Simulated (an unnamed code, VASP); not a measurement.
# Mo12HI in two plane-wave programs, part 2 of 2

Aim: how closely do two programs agree when they are given the same cell, functional and k mesh? The structure shown is the end of the VASP relaxation below.

VASP 6.6.1 and the unnamed code.

So far: The structure; VASP: relaxation, PBEsol.

### 3. The unnamed code: single point, PBEsol

Level of this step: the unnamed code beside VASP: Kohn-Sham DFT, plane waves, PBEsol (unnamed code).

The unnamed code runs on its default PAW (the set named soft_2) files.

The same cell, functional, mesh and smearing now go to the unnamed code, which takes its cutoff from its data sets.

The input, input.yaml:

```yaml
crystal:
  lattice:
    - [5.44210364, 0.0, 0.0]
    - [-1.81403455, 5.13086451, 0.0]
    - [0.0, 0.0, 24.16905901]
  atoms:
    - { symbol: Mo, position: [0.25, 0.25, 0.2991428] }
    - { symbol: Mo, position: [0.25, 0.75, 0.2991428] }
    - { symbol: Mo, position: [0.75, 0.25, 0.2991428] }
    - { symbol: Mo, position: [0.75, 0.75, 0.2991428] }
    - { symbol: Mo, position: [0.4997551, 0.50164317, 0.3867088] }
    - { symbol: Mo, position: [0.49752325, 0.00245469, 0.38357853] }
    - { symbol: Mo, position: [0.99940233, 0.50062074, 0.38498419] }
    - { symbol: Mo, position: [0.99839063, 0.00027029, 0.38671008] }
    - { symbol: Mo, position: [0.74488449, 0.75512147, 0.47244072] }
    - { symbol: Mo, position: [0.74822405, 0.25769182, 0.47506097] }
    - { symbol: Mo, position: [0.24227325, 0.75174969, 0.47505998] }
    - { symbol: Mo, position: [0.25740556, 0.24258498, 0.47496729] }
    - { symbol: I, position: [0.06878598, 0.43118822, 0.56728657] }
    - { symbol: H, position: [0.56040225, 0.93960295, 0.51668435] }
hamiltonian:
  xc: pbesol
  pseudopotentials: { kind: paw }
kpoints:
  mp_grid: { grid: [4, 4, 1] }
scf:
  occupations: { method: gaussian, width: 0.1 }
  n_extra_bands: 7
efield:
  axis: 3
  dipole_correction: true
  ramp_width: 0.04
output:
  forces: true
  eigenvalues: true
```

On the command line:

```bash
> dft run input.yaml --threads 4 --pin off --max-ram 9216MiB --backend cpu --events-out ev --progress --plain --runs-dir out
```

Numbers of over 12 decimals in the logs are rounded to 6 here.

What it wrote:

```text
scf.n_extra_bands = 7 over 93 filled bands (N_el = 186.0): the run solves 100 bands
Engine: dft, x86_64-unknown-linux-gnu
Pseudopotentials: kind: paw
Pseudopotential: Mo, paw, valence charge 14, recommended cutoff 420 eV (normal), Mo.paw
Pseudopotential: I, paw, valence charge 17, recommended cutoff 420 eV (normal), I.paw
Pseudopotential: H, paw, valence charge 1, recommended cutoff 420 eV (normal), H.paw
Functional definition: PBEsol
  exchange = pbesol_x
  correlation = pbesol_c
Crystal: 14 atoms, lattice volume = 674.865 Å³
Basis set: ecut = 420 eV, 13169 PW (Γ), exchange–correlation on 80×80×324 points (8 copies of the dense FFT grid, shifted against one another)
Bands: 100, of which v1, the nominal top of the filled ones, is band 93 counted from 1 (92 counted from 0)
Symmetry: 1 space group operations
Space group: P1 (ITA 1), of the structure as read, at distance tolerance 8.8e-5 Å
k-points: 10 of 16 (time reversal used)
Non-local potential: Mo, projectors of the file, l = 0: 3, l = 1: 2, l = 2: 2, l = 3: 1
Non-local potential: I, projectors of the file, l = 0: 2, l = 1: 2, l = 2: 2, l = 3: 2
Non-local potential: H, projectors of the file, l = 0: 2, l = 1: 1
PAW form: soft (Blöchl's): semilocal exchange-correlation on the pseudo side does not see the compensation charge
PAW frozen core: Mo, regenerated for the run's functional, and the local potential with it (the file was generated under x = pbe(κ = 0.804, μ = 0.219515), c = pbe(β = 0.066725))
PAW frozen core: I, regenerated for the run's functional, and the local potential with it (the file was generated under x = pbe(κ = 0.804, μ = 0.219515), c = pbe(β = 0.066725))
PAW one-centre angular grid: Mo, 590 points (default); XC on 64 Gauss nodes
PAW one-centre angular grid: I, 590 points (default); XC on 64 Gauss nodes
PAW one-centre angular grid: H, 110 points (default); XC on 64 Gauss nodes
Initial density: superposition of atomic densities (neutral atoms: chi_scale 0, normalization atom), corrected by the library's trained network
Initial wavefunctions: pseudopotential atomic-orbital guess
Functional: x = pbesol(κ = 0.804, μ = 0.123457), c = pbesol(β = 0.046)
SCF iter   1: F=—  HF=-66209.707174 eV  |F-HF|=—  |Δ(HF+E_count)|=         —  Δρ=5.30e-3  dr2=3.02e-1  ethr=1.77e-3  p=0.152 e·Å  D=4.07e-2 V/Å  ΔV_dip=-0.98 eV  dr2_dipole=7.50e-2  V_vac-E_F(+/−)=3.72/4.71 eV  ⟨swp⟩=8.2  Hψ=5082  notcnv=0
efield: sawtooth ramp at fractional position 0.9132 (placed from the atoms, in the widest stretch of the axis that holds none; the zero of the levels goes with the place), width 0.0400; the density the first Hamiltonian is built on has a dipole p = 0.152 e·Å; the dipole correction subtracts the counter field D = 4.07e-2 V/Å, which shifts the + side's vacuum level by -0.98 eV against the − side's; the planar-averaged density in the ramp window peaks in size at 1.6e-5 e/Å³
preconditioner: auto → LDOS  [metal: Δε(μ)=0.046 eV  Ē_g=3.807 eV  σ=0.100 eV  W_gap=0.25  n_scr=116 (ndim 8)  ℏωp=12.8 eV  f_vac=0.612  D(μ)=11.38/eV (n_scr^D=62)  β→1.0]
SCF iter   2: F=—  HF=-66209.690435 eV  |F-HF|=—  |Δ(HF+E_count)|=   1.67e-2  Δρ=2.33e-3  dr2=5.24e-2  ethr=1.62e-4  p=0.106 e·Å  D=2.84e-2 V/Å  ΔV_dip=-0.69 eV  dr2_dipole=1.94e-6  V_vac-E_F(+/−)=3.96/4.64 eV  ⟨swp⟩=2.7  Hψ=2263  notcnv=0  defer=7
SCF iter   3: F=—  HF=-66209.682442 eV  |F-HF|=—  |Δ(HF+E_count)|=   7.99e-3  Δρ=8.77e-4  dr2=1.17e-2  ethr=2.82e-5  p=0.111 e·Å  D=2.98e-2 V/Å  ΔV_dip=-0.72 eV  dr2_dipole=8.08e-5  V_vac-E_F(+/−)=3.92/4.64 eV  ⟨swp⟩=2.3  Hψ=1753  notcnv=0  defer=7
SCF iter   4: F=—  HF=-66209.680085 eV  |F-HF|=—  |Δ(HF+E_count)|=   2.36e-3  Δρ=1.78e-4  dr2=3.55e-4  ethr=6.29e-6  p=0.108 e·Å  D=2.91e-2 V/Å  ΔV_dip=-0.70 eV  dr2_dipole=2.58e-5  V_vac-E_F(+/−)=3.93/4.63 eV  ⟨swp⟩=3.3  Hψ=1991  notcnv=0  defer=7
SCF iter   5: F=—  HF=-66209.680092 eV  |F-HF|=—  |Δ(HF+E_count)|=   7.09e-6  Δρ=5.54e-5  dr2=3.18e-5  ethr=1.91e-7  p=0.108 e·Å  D=2.89e-2 V/Å  ΔV_dip=-0.70 eV  dr2_dipole=3.09e-6  V_vac-E_F(+/−)=3.93/4.63 eV  ⟨swp⟩=2.4  Hψ=1945  notcnv=0  defer=7
SCF iter   6: F=—  HF=-66209.680790 eV  |F-HF|=—  |Δ(HF+E_count)|=   6.98e-4  Δρ=2.34e-5  dr2=7.36e-6  ethr=1.71e-8  p=0.107 e·Å  D=2.88e-2 V/Å  ΔV_dip=-0.70 eV  dr2_dipole=3.76e-7  V_vac-E_F(+/−)=3.93/4.63 eV  ⟨swp⟩=2.6  Hψ=1956  notcnv=0
SCF iter   7: F=—  HF=-66209.680791 eV  |F-HF|=—  |Δ(HF+E_count)|=   1.46e-6  Δρ=7.61e-6  dr2=6.10e-7  ethr=3.96e-9  p=0.107 e·Å  D=2.88e-2 V/Å  ΔV_dip=-0.70 eV  dr2_dipole=4.25e-9  V_vac-E_F(+/−)=3.93/4.63 eV  ⟨swp⟩=2.3  Hψ=1840  notcnv=0
SCF iter   8: F=-66209.680792 eV  HF=-66209.680792 eV  |F-HF|=2.67e-7  |Δ(HF+E_count)|=   4.07e-7  Δρ=3.00e-6  dr2=9.06e-8  ethr=5.38e-11  p=0.107 e·Å  D=2.88e-2 V/Å  ΔV_dip=-0.70 eV  dr2_dipole=7.57e-10  V_vac-E_F(+/−)=3.93/4.63 eV  ⟨swp⟩=12.4  Hψ=5002  notcnv=0
SCF 1 converged in 8 iterations: F = -66209.680792 eV  dr2 = 9.06e-8
  greatest PAW one-centre occupation: 0.999 electrons in one spin orbital (limit 2), on the I atom at site 12 (counted from 0), in its partial waves of l = 2
SCF converged after 8 iterations
Free energy (F): -66209.680792 eV
Harris-Foulkes:  -66209.680792 eV  (|F-HF|=2.67e-7)
Internal energy: -66209.621505 eV  (E = F + TS)
E sigma→0 (E₀):  -66209.651149 eV
Entropy (-TS):   -0.059287 eV (-4.235 meV/atom)
Fermi energy:    3.498694 eV
Dipole field:    D = 0.028737 V/Å  (p = 0.107177 e·Å, saw-weighted, corrected)
Work function:   Φ+ = 3.9315 eV   Φ− = 4.6260 eV
Levels:          The Fermi level and band energies are counted from a zero that moves with the ramp; work functions are not
--- Per-component energies (eV) ---
  E_band       = -4047.280578
  E_kinetic    = 5495.325302
  E_local      = -232371.913469  (includes V_loc(G=0)·N_el)
  E_nonlocal   = 1657.748129
  E_hartree    = 113102.088627
  E_xc         = -2318.038826
  E_vxc        = -2872.559174  (∫ρ·V_xc dr)
  E_paw        = -42466.047391  (= ΣΔE_a)
  E_vpaw       = -2163.873426  (= ΣTr[D̂ρ^β])
  E_aug_tail   = -0.000645  (compensation charges beyond the density's cutoff)
  E_efield     = 0.001540  (sawtooth field / dipole correction)
  E_vefield    = 3.831612  (∫n·V_field dr)
  E_ewald      = 90688.291493
  E_core_change = 2.923734  (= ΣΔE_core)
  E_smearing   = -0.059287  (= −TS)
  E_closure    = -0.000000  (closes the sum)
  Σ components = -66209.680792   (vs F -66209.680792, Δ=0.00e0)
--- Forces (eV/Å), atoms counted from 1 ---
  atom   1  Mo    -0.03829894     0.02754495    -0.25244464
  atom   2  Mo     0.02788537     0.01362401    -0.06037144
  atom   3  Mo    -0.00372069    -0.03113525    -0.05964101
  atom   4  Mo     0.00520037    -0.00330362    -0.33463384
  atom   5  Mo     0.00048714    -0.02713615     0.00017353
  atom   6  Mo     0.00110062     0.00092678     0.10156488
  atom   7  Mo    -0.00968455     0.00519099     0.05664987
  atom   8  Mo     0.02386350     0.00844190    -0.00040424
  atom   9  Mo    -0.01855975     0.01296243     0.16721908
  atom  10  Mo     0.04916738    -0.01037649     0.09532283
  atom  11  Mo     0.02706406    -0.04268458     0.09590079
  atom  12  Mo    -0.09916354     0.07081103     0.13174474
  atom  13  I      0.00453813    -0.00318686     0.06718882
  atom  14  H      0.03012518    -0.02168132    -0.00827702
  max |Σ_I F_I| component: 7.65e-6 eV/Å
--- Band table (eV; the first three rows and the last of 10) ---
  k-point 0: bands = [... 89 lower, 3.6179, 4.1018, 4.2982, 4.4869, 4.8019, 4.8174, 4.8274, 4.8411, ... 3 higher]
  k-point 1: bands = [... 89 lower, 3.2499, 3.3725, 3.5886, 3.7503, 3.9206, 4.1492, 4.4701, 4.5305, ... 3 higher]
  k-point 2: bands = [... 89 lower, 2.7021, 2.7641, 2.8164, 3.2248, 3.4889, 3.7879, 3.8592, 3.9836, ... 3 higher]
  k-point 9: bands = [... 89 lower, 2.6723, 2.6785, 2.7206, 2.7569, 2.9382, 2.9976, 3.2819, 3.6062, ... 3 higher]
```

Run time: 10 s. Hardware: 4 threads of Intel Xeon Platinum 8488C (Sapphire Rapids), shared host; peak memory 1.8 GiB; 39 s of CPU time.

Reading the cycles: dr2 is the Hartree energy of the density residual (eV), the measure of convergence; HF is the Harris–Foulkes estimate of the energy, which meets the free energy F at convergence.

### 4. Differences

Known differences besides the potentials themselves: the data sets hold 186 valence electrons in the unnamed code (default PAW (the set named soft_2) files) and 80 in VASP; the cutoff is 420 eV in the unnamed code and 300 eV in VASP (PREC = Normal, projectors in real space); the unnamed code makes its cores anew for this functional, VASP keeps those of its PBE data sets; VASP leaves aspherical gradient terms in its spheres out (LASPH is not set), the unnamed code keeps them. Total energies have different zeros and are not compared.

Forces on 7 of the 14 atoms, those with the largest forces and the largest differences (eV/Å; atoms numbered as in POSCAR):

| atom | unnamed code x, y, z | VASP x, y, z |
| --- | --- | --- |
| Mo1 | -0.038, 0.028, -0.252 | -0.038, 0.027, -0.111 |
| Mo2 | 0.028, 0.014, -0.060 | 0.036, 0.027, 0.130 |
| Mo3 | -0.004, -0.031, -0.060 | -0.014, -0.043, 0.131 |
| Mo4 | 0.005, -0.003, -0.335 | 0.005, -0.003, -0.179 |
| Mo9 | -0.019, 0.013, 0.167 | 0.000, 0.000, -0.005 |
| Mo11 | 0.027, -0.043, 0.096 | -0.015, -0.002, 0.000 |
| Mo12 | -0.099, 0.071, 0.132 | -0.012, 0.009, 0.022 |

The forces differ by 72 meV/Å r.m.s., which is 156.4 % of the r.m.s. force of 0.05 eV/Å (both taken over all components, held atoms included). VASP's last cycles still show a density residual of 5e-03, so its state may not be settled.

### 5. Other set-ups

Further runs change the set-up of one program: the unnamed code's method, potentials or start, or VASP's data sets, cutoff or form of LDA. The table gives the unnamed code less VASP for each quantity, since a change that brings one quantity closer may part another.

| run | r.m.s. force difference (meV/Å) |
| --- | --- |
| as above | 72 |
| cores kept as stored | 72 |
| unnamed code's larger PAW set (cutoff 1000 eV) | 72 |
| norm-conserving potentials (cutoff 1088 eV) | 82 |

Wall times of the further runs, in the table's order: the unnamed code 11 s, the unnamed code 52 s and the unnamed code 42 s, on 4 threads of Intel Xeon Platinum 8488C (Sapphire Rapids), shared host.

### 6. What came out

- r.m.s. force difference (single point, PBEsol): 72 meV/Å

What this shows: The r.m.s. force difference is 72 meV/Å (single point, PBEsol), beyond the 12 meV/Å picked in this series as the mark of a large difference. For single point, PBEsol, no further run moves any of the tabulated differences by more than a quarter of its size. How closely two codes agree says nothing of how well the functional describes the real material.

[Lines on the potential files, build, host, timing and source positions are cut from VASP's logs without a mark.]

[Logs are printed without paths, hosts, clocks, repeated set-up lines and the standing remarks that a program may print on its own settings, such as how far it seeks lower states.]

[Hosts, paths, dates, database ids (printed as entryN), source tags and the programs' standing remarks are cut or masked in the printed files.]
